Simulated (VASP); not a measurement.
# InBi (P4/nmm) in VASP: single point with PBEsol

Aim: the single point of InBi with PBEsol.

All numbers are computed with VASP 6.6.1; they aren't measurements. Logs are shortened: lines on timing, memory, paths and dates and some standing lists are left out, and cuts for length are marked.

## Step 1: The cell of the first run

The structure is tetragonal, space group P4/nmm (No. 129). The conventional cell has a = 4.880 Å, b = 4.880 Å, c = 4.911 Å, α = 90.00°, β = 90.00°, γ = 90.00°. In (site symmetry -4m2) has 8 Bi at 3.13 to 3.83 Å and 4 In at 3.45 Å within 4.1 Å. Within 4.1 Å of Bi (site symmetry 4mm) lie 8 In at 3.13 to 3.83 Å and 4 Bi at 3.59 Å.

## Step 2: Single point, PBEsol

INCAR reads:

```
  ALGO = Fast
  EDIFF = 1E-6
  ENCUT = 520
  GGA = PS
  ISIF = 2
  ISMEAR = 0
  LASPH = T
  LCHARG = F
  LREAL = F
  LWAVE = F
  NBANDS = 36
  NELM = 60
  PREC = Accurate
  SIGMA = 0.1
```

KPOINTS reads:

```
k-points
0
Gamma
  8 8 10
```

POSCAR reads:

```
InBi
1.0
    4.8800032878      0.0000000000      0.0000000000
    0.0000000000      4.8800032878      0.0000000000
    0.0000000000      0.0000000000      4.9107724721
In Bi
2 2
Direct
    0.0000000000      0.0000000000      0.0000000000
    0.5000000000      0.5000000000      0.0000000000
    0.0000000000      0.5000000000      0.3977262723
    0.5000000000      0.0000000000      0.6022737277
```

Potentials or basis: VASP PAW PBE potentials, release 64 (In_d, Bi_d).

Launch:

```
cat potpaw_PBE.64/In_d/POTCAR potpaw_PBE.64/Bi_d/POTCAR > POTCAR
mpirun -np 1 vasp_std > vasp.out
```

OUTCAR:

```text
EDIFF = 1E-6
   ENCUT = 520
   GGA = PS
   ISIF = 2
   ISMEAR = 0
   LASPH = T
   LREAL = F
   NELM = 60
   PREC = Accurate

 ion  position               nearest neighbor table
   1  0.000  0.000  0.000-   3 3.13   4 3.13   3 3.13   4 3.13   2 3.45   2 3.45   2 3.45   2 3.45
                             4 3.83   4 3.83   3 3.83   3 3.83
   2  0.500  0.500  0.000-   3 3.13   4 3.13   4 3.13   3 3.13   1 3.45   1 3.45   1 3.45   1 3.45
                             4 3.83   4 3.83   3 3.83   3 3.83
   3  0.000  0.500  0.398-   1 3.13   2 3.13   1 3.13   2 3.13   4 3.59   4 3.59   4 3.59   4 3.59
                             2 3.83   1 3.83   2 3.83   1 3.83
   4  0.500  0.000  0.602-   1 3.13   2 3.13   2 3.13   1 3.13   3 3.59   3 3.59   3 3.59   3 3.59
                             1 3.83   2 3.83   1 3.83   2 3.83

  LATTYP: Found a simple tetragonal cell.
 ALAT       =     4.8800032878
 C/A-ratio  =     1.0063051565

  Lattice vectors:

 A1 = (   4.8800032878,   0.0000000000,   0.0000000000)
 A2 = (   0.0000000000,   4.8800032878,   0.0000000000)
 A3 = (   0.0000000000,   0.0000000000,   4.9107724721)

Analysis of symmetry for initial positions (statically):
=====================================================================
 Subroutine PRICEL returns:
 Original cell was already a primitive cell.

 Routine SETGRP: Setting up the symmetry group for a
 simple tetragonal supercell.

 Subroutine GETGRP returns: Found 16 space group operations
 (whereof  8 operations were pure point group operations)
 out of a pool of 16 trial point group operations.

The static configuration has the point symmetry D_2d.
 The point group associated with its full space group is D_4h.

Analysis of symmetry for dynamics (positions and initial velocities):
=====================================================================
 Subroutine PRICEL returns:
 Original cell was already a primitive cell.

 Routine SETGRP: Setting up the symmetry group for a
 simple tetragonal supercell.

 Subroutine GETGRP returns: Found 16 space group operations
 (whereof  8 operations were pure point group operations)
 out of a pool of 16 trial point group operations.

The dynamic configuration has the point symmetry D_2d.
 The point group associated with its full space group is D_4h.

 Subroutine INISYM returns: Found 16 space group operations
 (whereof  8 operations are pure point group operations),
 and found     1 'primitive' translations

----------------------------------------------------------------------------------------

                                     Primitive cell

  volume of cell :     116.9473

  direct lattice vectors                    reciprocal lattice vectors
     4.880003288  0.000000000  0.000000000     0.204917895  0.000000000  0.000000000
     0.000000000  4.880003288  0.000000000     0.000000000  0.204917895  0.000000000
     0.000000000  0.000000000  4.910772472     0.000000000  0.000000000  0.203633951

  length of vectors
     4.880003288  4.880003288  4.910772472     0.204917895  0.204917895  0.203633951

  position of ions in fractional coordinates (direct lattice)
     0.000000000  0.000000000  0.000000000
     0.500000000  0.500000000  0.000000000
     0.000000000  0.500000000  0.397726272
     0.500000000  0.000000000  0.602273728

  ion indices of the primitive-cell ions
   primitive index   ion index
                 1           1
                 2           2
                 3           3
                 4           4

----------------------------------------------------------------------------------------

 KPOINTS: k-points

Automatic generation of k-mesh.
 Grid dimensions read from file:
 generate k-points for:    8    8   10

 Generating k-lattice:

  Cartesian coordinates                     Fractional coordinates (reciprocal lattice)
     0.025614737  0.000000000  0.000000000     0.125000000  0.000000000  0.000000000
     0.000000000  0.025614737  0.000000000     0.000000000  0.125000000  0.000000000
     0.000000000  0.000000000  0.020363395     0.000000000  0.000000000  0.100000000

  Length of vectors
     0.025614737  0.025614737  0.020363395

  Shift w.r.t. Gamma in fractional coordinates (k-lattice)
     0.000000000  0.000000000  0.000000000

 Subroutine IBZKPT returns following result:
 ===========================================

 Found     90 irreducible k-points:

 Following reciprocal coordinates:
            Coordinates               Weight
  0.000000  0.000000  0.000000      1.000000
  0.125000  0.000000  0.000000      4.000000
  0.250000  0.000000  0.000000      4.000000
  0.375000  0.000000  0.000000      4.000000
  0.500000  0.000000  0.000000      2.000000
  0.125000  0.125000  0.000000      4.000000
[... 16 lines left out ...]
  0.375000  0.125000  0.100000     16.000000
  0.500000  0.125000  0.100000      8.000000
 [... further k-points ...]
   k-points           NKPTS =     90   k-points in BZ     NKDIM =     90   number of bands    NBANDS=     36
   number of dos      NEDOS =    301   number of ions     NIONS =      4
   total plane-waves  NPLWV =  51840
   dimension x,y,z NGX =    36 NGY =   36 NGZ =   40
   dimension x,y,z NGXF=    72 NGYF=   72 NGZF=   80
   ions per type =               2   2
   NGX,Y,Z   is equivalent  to a cutoff of  12.26, 12.26, 13.54 a.u.
   NGXF,Y,Z  is equivalent  to a cutoff of  24.53, 24.53, 27.08 a.u.
 SYSTEM =  unknown system
   PREC   = accura    normal or accurate (medium, high low for compatibility)
   ISTART =      0    job   : 0-new  1-cont  2-samecut
   ICHARG =      2    charge: 1-file 2-atom 10-const
   ISPIN  =      1    spin polarized calculation?
   LNONCOLLINEAR =      F non collinear calculations
   LSORBIT =      F    spin-orbit coupling
   LASPH  =      T    aspherical Exc in radial PAW
   ENCUT  =  520.0 eV  38.22 Ry    6.18 a.u.   9.07  9.07  9.13*2*pi/ulx,y,z
   NELM   =     60;   NELMIN=  2; NELMDL= -5     # of ELM steps
   EDIFF  = 0.1E-05   stopping-criterion for ELM
   LREAL  =      F    real-space projection
   EDIFFG = 0.1E-04   stopping-criterion for IOM
   NSW    =      0    number of steps for IOM
   IBRION =     -1    ionic relax: 0-MD 1-quasi-New 2-CG
   NFREE  =      0    steps in history (QN), initial steepest desc. (CG)
   ISIF   =      2    stress and relaxation
   ISYM   =      2    0-nonsym 1-usesym 2-fastsym
   POTIM  = 0.5000    time-step for ionic-motion
   TEBEG  =    0.0;   TEEND  =   0.0 temperature during run
   PSTRESS=    0.0 pullay stress
   NELECT =      56.0000    total number of electrons
   NUPDOWN=      -1.0000    fix difference up-down
   EMIN   =  10.00;   EMAX   =-10.00  energy-range for DOS
   EFERMI =   0.00;   METHOD = LEGACY
   ISMEAR =     0;   SIGMA  =   0.10  broadening in eV -4-tet -1-fermi 0-gaus
   EFERMI_NEDOS =   21; number of points for ismear=-14 and -15
   IALGO  =     68    algorithm
   IMIX   =      4    mixing-type and parameters
     AMIX     =   0.40;   BMIX     =  1.00
     AMIX_MAG =   1.60;   BMIX_MAG =  1.00
  volume/ion in A,a.u.               =      29.24       197.30
  Fermi-wavevector in a.u.,A,eV,Ry     =   1.280779  2.420321 22.318923  1.640395
  Thomas-Fermi vector in A             =   2.413187
   LORBIT       =      0    0 simple, 1 ext, 2 COOP (PROOUT), +10 PAW based schemes
   GGA     = PS    functional components
   LHFCALC =     F    Hartree Fock is set to
   AEXX    =    0.0000 exact exchange contribution
   IVDW    =     0    specifies the selected vdW correction
   LEPSILON=     F    determine dielectric tensor
   LRPA    =     F    only Hartree local field effects (RPA)
 non-spin polarized calculation
 RMM-DIIS sequential band-by-band and
 Gauss-broadening in eV      SIGMA  =   0.10
  energy-cutoff  :      520.00
  volume of cell :      116.95
 maximum number of plane-waves:      3182
   NGX = 19   NGY = 19   NGZ = 19

 number of electron      55.9999975 magnetization

 Free energy of the ion-electron system (eV)
  ---------------------------------------------------
  ext. energy  EPLUGINS =         0.00000000
  ---------------------------------------------------
  free energy    TOTEN  =       -14.62992209 eV

  energy without entropy =      -14.62575567  energy(sigma->0) =      -14.62783888

 E-fermi :   7.1941     XC(G=0): -10.2666

 val. band max:        7.1547996042   @ k =   0.2500   0.0000   0.0000
 cond. band min:       7.1942420573   @ k =   0.1250   0.0000   0.3000
 fundamental gap:      0.0394424531
 Fermi energy:         7.1941346465

 k-point     1 :       0.0000    0.0000    0.0000
  band No.  band energies     occupation
      1     -15.4683      2.00000
      2     -15.4427      2.00000
      3     -15.3993      2.00000
      4     -15.3993      2.00000
      5     -15.3981      2.00000
      6     -15.3980      2.00000
[... 28 lines left out ...]
     35      13.3120      0.00000
     36      13.3400      0.00000

 k-point     2 :       0.1250    0.0000    0.0000
  band No.  band energies     occupation
      1     -15.4657      2.00000
      2     -15.4399      2.00000
      3     -15.4080      2.00000
      4     -15.4013      2.00000
      5     -15.4005      2.00000
      6     -15.3968      2.00000
[... 28 lines left out ...]
     35      12.9645      0.00000
     36      13.0158      0.00000

 k-point     3 :       0.2500    0.0000    0.0000
  band No.  band energies     occupation
      1     -15.4581      2.00000
      2     -15.4324      2.00000
      3     -15.4150      2.00000
      4     -15.4079      2.00000
      5     -15.4072      2.00000
      6     -15.3894      2.00000
[... 28 lines left out ...]
     35      12.7167      0.00000
     36      13.5836      0.00000
[... 742 lines left out ...]
 k-point    23 :       0.3750    0.1250    0.1000
  band No.  band energies     occupation
      1     -15.4440      2.00000
      2     -15.4246      2.00000
      3     -15.4194      2.00000
      4     -15.4172      2.00000
      5     -15.4059      2.00000
      6     -15.3945      2.00000
[... 28 lines left out ...]
     35      12.3313      0.00000
     36      13.5514      0.00000

 k-point    24 :       0.5000    0.1250    0.1000
  band No.  band energies     occupation
      1     -15.4325      2.00000
      2     -15.4325      2.00000
      3     -15.4176      2.00000
      4     -15.4176      2.00000
      5     -15.4033      2.00000
      6     -15.4033      2.00000
[... 28 lines left out ...]
     35      12.4743      0.00000
     36      12.4743      0.00000

 [... further k-points ...]
[... 5 lines left out ...]
  --------------------------------------------------------------------------------------
  -------------------------------------------------------------------------------------
  Total        0.0062070      0.0062070     -0.0092486      0.0000000     -0.0000000      0.0000000
  in kB        0.0850357      0.0850357     -0.1267060      0.0000000     -0.0000000      0.0000000
  external PRESSURE =       0.0144551 kB  Pullay stress =       0.0000000 kB

 VOLUME and BASIS-vectors are now :
 -----------------------------------------------------------------------------
  energy-cutoff  :      520.00
  volume of cell :      116.95
      direct lattice vectors                 reciprocal lattice vectors
     4.880003288  0.000000000  0.000000000     0.204917895  0.000000000  0.000000000
     0.000000000  4.880003288  0.000000000     0.000000000  0.204917895  0.000000000
     0.000000000  0.000000000  4.910772472     0.000000000  0.000000000  0.203633951

 POSITION                                       TOTAL-FORCE (eV/Angst)
 -----------------------------------------------------------------------------------
      0.00000      0.00000      0.00000        -0.000000     -0.000000      0.000000
      2.44000      2.44000      0.00000        -0.000000      0.000000      0.000000
      0.00000      2.44000      1.95314        -0.000000     -0.000000      0.002487
      2.44000      0.00000      2.95763         0.000000     -0.000000     -0.002487
 -----------------------------------------------------------------------------------
    total drift:                                0.000000      0.000000      0.000000

  FREE ENERGIE OF THE ION-ELECTRON SYSTEM (eV)
  ---------------------------------------------------
  free  energy   TOTEN  =       -14.6299220936 eV

  energy  without entropy=      -14.6257556663  energy(sigma->0) =      -14.62783888
```

It took 4.7 min on 1 thread of Intel Xeon Platinum 8259CL at 2.50GHz (Skylake/Cascade Lake), shared host; peak memory 0.44 GiB.

Results:

| Quantity | Value |
| --- | --- |
| Free energy | -14.6299 eV |
| Pressure | 0.0 GPa |
| Band gap on the k mesh | zero (bands 28 and 29 overlap by 1.69 eV) |

Forces in eV/Å, atoms in the order of the input:
```
In   0.000  0.000  0.000
In   0.000  0.000  0.000
Bi   0.000  0.000  0.002
Bi   0.000  0.000 -0.002
```

Levels at points of the mesh, in eV from the Fermi level:
```tsv
k point	band 26	band 27	band 28	band 29	band 30	band 31
(0.00, 0.00, 0.00)	-2.62	-2.36	0.72	1.24	1.24	2.95
(0.50, 0.00, 0.00)	-2.08	-1.66	-1.66	1.15	1.15	2.89
(0.50, 0.50, 0.00)	-1.28	0.10	0.10	0.34	0.34	0.53
(0.00, 0.00, 0.50)	-2.01	-1.19	-1.19	-0.97	0.99	2.63
(0.50, 0.00, 0.50)	-1.24	-0.86	-0.86	0.04	0.04	1.85
(0.50, 0.50, 0.50)	-4.33	-3.81	-3.81	4.40	4.40	5.60
```

Caveat: the PAW data sets were made with another functional, which shifts forces and pressure a little; spin-orbit coupling is left out, which moves the levels of the heavy elements.

The gap in the log of VASP goes by the Fermi energy; the results here count the filled bands.